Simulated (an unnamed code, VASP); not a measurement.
# Cross-check of CaF2 (Fluorite) between VASP and the unnamed code, part 3 of 3

Wanted: the spread between two codes on one cell, functional and k mesh. The cell is taken from a series of VASP runs on this material, whose earlier steps may have relaxed, scaled or displaced it; both programs get it as it stands.

VASP 6.6.1 and the unnamed code.

So far: Set-up; the unnamed code: zone-centre phonons, LDA; VASP: zone-centre phonons, LDA.

## 3. VASP: zone-centre phonons, LDA (continued)

Level of this step: LDA; plane waves and PAW (Ca_sv, F) (VASP).

Numbers of over 12 decimals in the logs are rounded to 6 here.

OUTCAR, selected parts (step 3):

```text
ion  position               nearest neighbor table
   1  0.000  0.000  0.000-   2 2.37   2 2.37   2 2.37   2 2.37   3 2.37   3 2.37   3 2.37   3 2.37

  LATTYP: Found a face centered cubic cell.
 ALAT       =     5.4620000000

 Subroutine GETGRP returns: Found 48 space group operations
 (whereof 48 operations were pure point group operations)

The static configuration has the point symmetry O_h .

 Found     29 irreducible k-points:

   k-points           NKPTS =     29   k-points in BZ     NKDIM =     29   number of bands    NBANDS=     18

   dimension x,y,z NGX =    30 NGY =   30 NGZ =   30
   dimension x,y,z NGXF=    60 NGYF=   60 NGZF=   60

   ENCUT  =  520.0 eV  38.22 Ry    6.18 a.u.   7.18  7.18  7.18*2*pi/ulx,y,z

   NELECT =      24.0000    total number of electrons

 k-points in reciprocal lattice and weights: Automatic mesh
   0.00000000  0.00000000  0.00000000       0.002
   0.12500000  0.00000000  0.00000000       0.016
   0.25000000  0.00000000  0.00000000       0.016
   0.37500000  0.00000000  0.00000000       0.016
   0.50000000  0.00000000  0.00000000       0.008
   0.12500000  0.12500000  0.00000000       0.012
   0.25000000  0.12500000  0.00000000       0.047
   0.37500000  0.12500000  0.00000000       0.047
   0.50000000  0.12500000  0.00000000       0.047
[...]
-0.37500000  0.50000000  0.12500000       0.023
  -0.25000000  0.50000000  0.25000000       0.012

 average (electrostatic) potential at core
       1 -45.7286       2 -76.8296       3 -76.8296

  Total       -1.5415452     -1.5415452     -1.5415452      0.0000000      0.0000000      0.0000000
  in kB      -60.6277913    -60.6277913    -60.6277913      0.0000000      0.0000000      0.0000000
  external PRESSURE =     -60.6277913 kB  Pullay stress =       0.0000000 kB

  energy-cutoff  :      520.00
  volume of cell :       40.74
      direct lattice vectors                 reciprocal lattice vectors
     0.000000000  2.731000000  2.731000000    -0.183083120  0.183083120  0.183083120
     2.731000000  0.000000000  2.731000000     0.183083120 -0.183083120  0.183083120
     2.731000000  2.731000000  0.000000000     0.183083120  0.183083120 -0.183083120

 POSITION                                       TOTAL-FORCE (eV/Angst)
 -----------------------------------------------------------------------------------
      0.00000      0.00000      0.00000         0.000000      0.000000     -0.000000
      4.09650      4.09650      4.09650        -0.000000     -0.000000     -0.000000
      1.36550      1.36550      1.36550         0.000000      0.000000      0.000000
 -----------------------------------------------------------------------------------
    total drift:                                0.000000     -0.000000      0.000000

 MACROSCOPIC STATIC DIELECTRIC TENSOR (including local field effects in DFT)
 ------------------------------------------------------
           2.313266    -0.000000     0.000000
           0.000000     2.313266     0.000000
          -0.000000    -0.000000     2.313266
 ------------------------------------------------------

 PIEZOELECTRIC TENSOR (including local field effects)  for field in x, y, z        (C/m^2)
          XX          YY          ZZ          XY          YZ          ZX
  --------------------------------------------------------------------------------
  x     0.00000     0.00000     0.00000     0.00000     0.00000     0.00000
  y     0.00000     0.00000     0.00000     0.00000     0.00000     0.00000
  z     0.00000     0.00000     0.00000     0.00000     0.00000     0.00000

 BORN EFFECTIVE CHARGES (including local field effects) (in |e|, cummulative output)
 ---------------------------------------------------------------------------------
 ion    1
    1     2.36122     0.00000     0.00000
    2     0.00000     2.36122     0.00000
    3     0.00000     0.00000     2.36122
 ion    2
    1    -1.18061     0.00000     0.00000
    2     0.00000    -1.18061     0.00000
    3     0.00000     0.00000    -1.18061
 ion    3
    1    -1.18061     0.00000     0.00000
    2     0.00000    -1.18061     0.00000
    3     0.00000     0.00000    -1.18061

 Eigenvectors and eigenvalues of the dynamical matrix
 ----------------------------------------------------

   1 f  =    9.036788 THz    56.779814 2PiTHz  301.434802 cm-1    37.373135 meV
             X         Y         Z           dx          dy          dz
      0.000000  0.000000  0.000000     0.000000    0.000000   -0.000000
      4.096500  4.096500  4.096500     0.055275    0.045480    0.703474
      1.365500  1.365500  1.365500    -0.055275   -0.045480   -0.703474

   2 f  =    9.036788 THz    56.779814 2PiTHz  301.434802 cm-1    37.373135 meV
             X         Y         Z           dx          dy          dz
      0.000000  0.000000  0.000000     0.000000   -0.000000   -0.000000
      4.096500  4.096500  4.096500     0.449274   -0.546033    0.000000
      1.365500  1.365500  1.365500    -0.449274    0.546033    0.000000

   3 f  =    9.036788 THz    56.779814 2PiTHz  301.434802 cm-1    37.373135 meV
             X         Y         Z           dx          dy          dz
      0.000000  0.000000  0.000000    -0.000000    0.000000   -0.000000
      4.096500  4.096500  4.096500     0.543228    0.446966   -0.071581
      1.365500  1.365500  1.365500    -0.543228   -0.446966    0.071581

   4 f  =    6.967776 THz    43.779831 2PiTHz  232.420005 cm-1    28.816395 meV
             X         Y         Z           dx          dy          dz
      0.000000  0.000000  0.000000    -0.466058    0.514139    0.080500
      4.096500  4.096500  4.096500     0.337540   -0.372362   -0.058301
      1.365500  1.365500  1.365500     0.337540   -0.372362   -0.058301

   5 f  =    6.967776 THz    43.779831 2PiTHz  232.420005 cm-1    28.816395 meV
             X         Y         Z           dx          dy          dz
      0.000000  0.000000  0.000000    -0.347900   -0.388185    0.465088
      4.096500  4.096500  4.096500     0.251964    0.281141   -0.336837
      1.365500  1.365500  1.365500     0.251964    0.281141   -0.336837

   6 f  =    6.967776 THz    43.779831 2PiTHz  232.420005 cm-1    28.816395 meV
             X         Y         Z           dx          dy          dz
      0.000000  0.000000  0.000000    -0.387020   -0.270190   -0.515016
      4.096500  4.096500  4.096500     0.280297    0.195684    0.372997
      1.365500  1.365500  1.365500     0.280297    0.195684    0.372997

   7 f/i=    0.009497 THz     0.059673 2PiTHz    0.316794 cm-1     0.039277 meV
             X         Y         Z           dx          dy          dz
      0.000000  0.000000  0.000000    -0.269697   -0.051926   -0.660710
      4.096500  4.096500  4.096500    -0.186192   -0.035848   -0.456138
      1.365500  1.365500  1.365500    -0.186192   -0.035848   -0.456138

   8 f/i=    0.009497 THz     0.059673 2PiTHz    0.316794 cm-1     0.039277 meV
             X         Y         Z           dx          dy          dz
      0.000000  0.000000  0.000000     0.135278   -0.702617    0.000000
      4.096500  4.096500  4.096500     0.093393   -0.485069   -0.000000
      1.365500  1.365500  1.365500     0.093393   -0.485069    0.000000

   9 f/i=    0.009497 THz     0.059673 2PiTHz    0.316794 cm-1     0.039277 meV
             X         Y         Z           dx          dy          dz
      0.000000  0.000000  0.000000     0.648794    0.124915   -0.274651
      4.096500  4.096500  4.096500     0.447912    0.086238   -0.189612
      1.365500  1.365500  1.365500     0.447912    0.086238   -0.189612

 MACROSCOPIC STATIC DIELECTRIC TENSOR IONIC CONTRIBUTION
 ------------------------------------------------------
           6.385488     0.000000     0.000000
           0.000000     6.385488     0.000000
           0.000000     0.000000     6.385488
 ------------------------------------------------------

 ELASTIC MODULI CONTR FROM IONIC RELAXATION (kBar)
 Direction    XX          YY          ZZ          XY          YZ          ZX
 --------------------------------------------------------------------------------
 XX          -0.0000      0.0000     -0.0000      0.0000      0.0000      0.0000
 YY           0.0000     -0.0000      0.0000      0.0000     -0.0000     -0.0000
 ZZ          -0.0000      0.0000     -0.0000      0.0000     -0.0000      0.0000
 XY           0.0000      0.0000      0.0000    -43.0926      0.0000      0.0000
 YZ           0.0000     -0.0000     -0.0000      0.0000    -43.0926     -0.0000
 ZX           0.0000     -0.0000      0.0000      0.0000     -0.0000    -43.0926
 --------------------------------------------------------------------------------

 PIEZOELECTRIC TENSOR IONIC CONTR  for field in x, y, z        (C/m^2)
          XX          YY          ZZ          XY          YZ          ZX
  --------------------------------------------------------------------------------
  x     0.00000    -0.00000     0.00000    -0.00000    -0.00000    -0.00000
  y     0.00000    -0.00000     0.00000    -0.00000    -0.00000    -0.00000
  z    -0.00000     0.00000     0.00000    -0.00000     0.00000     0.00000
```

## 4. Differences

Known differences besides the potentials themselves: the two LDA forms differ slightly; the cutoff is 420 eV in the unnamed code and 520 eV in VASP; VASP's log shows a relativistic correction to its local exchange, the unnamed code's none. Total energies have different zeros and are not compared.

Both answers:

| quantity | unnamed code | VASP | difference |
| --- | --- | --- | --- |
| ε∞ xx | 2.32 | 2.31 | +0.25 % |
| ε∞ yy | 2.32 | 2.31 | +0.25 % |
| ε∞ zz | 2.32 | 2.31 | +0.25 % |
| Born charge of Ca1 (mean of the diagonal) (e) | 2.36 | 2.36 | 0.00 |
| Born charge of F2 (mean of the diagonal) (e) | -1.18 | -1.18 | 0.00 |
| optical mode 1 to 3 (cm⁻¹) | 223.9 | 232.4 | -3.68 % |
| optical mode 4 to 6 (cm⁻¹) | 298.8 | 301.4 | -0.87 % |

Modes are paired by rising frequency and degeneracy, not by their patterns, so a pair may still set unlike modes beside each other.

## 5. Outcome

| Quantity | Value |
| --- | --- |
| r.m.s. difference of the optical zone-centre modes, each program's sorted by frequency (zone-centre phonons, LDA) | 6.3 cm⁻¹ |
| difference in optical mode 1 to 3 (zone-centre phonons, LDA) | -3.7 % |

What this shows: The r.m.s. difference of the optical zone-centre modes, each program's sorted by frequency is 6.3 cm⁻¹ (zone-centre phonons, LDA). Among the rows given in per cent, the largest difference of the zone-centre phonons, LDA pair is in optical mode 1 to 3, -3.7 %. Such differences can come from data sets, numerical settings and the points named under the comparisons, not from the functional's error against experiment.

Wall times of the underlying runs (LDA, CaF2, 3 atoms, k-mesh 8×8×8), on shared hosts:

| program | run | cutoff | hardware | wall time |
| --- | --- | --- | --- | --- |
| VASP | DFPT phonons and dielectric response | 520 eV | 2 MPI ranks of Intel Xeon Platinum 8488C (Sapphire Rapids) | not given |
| unnamed code | DFPT phonons | 420 eV | 4 threads of Arm Neoverse V1 | 8.2 s |

[Lines on the potential files, build, host, timing and source positions are cut from VASP's logs without a mark.]

[Logs are printed without paths, hosts, clocks, repeated set-up lines and the standing remarks that a program may print on its own settings, such as how far it seeks lower states.]

[Hosts, paths, dates, database ids (printed as entryN), source tags and the programs' standing remarks are cut or masked in the printed files.]
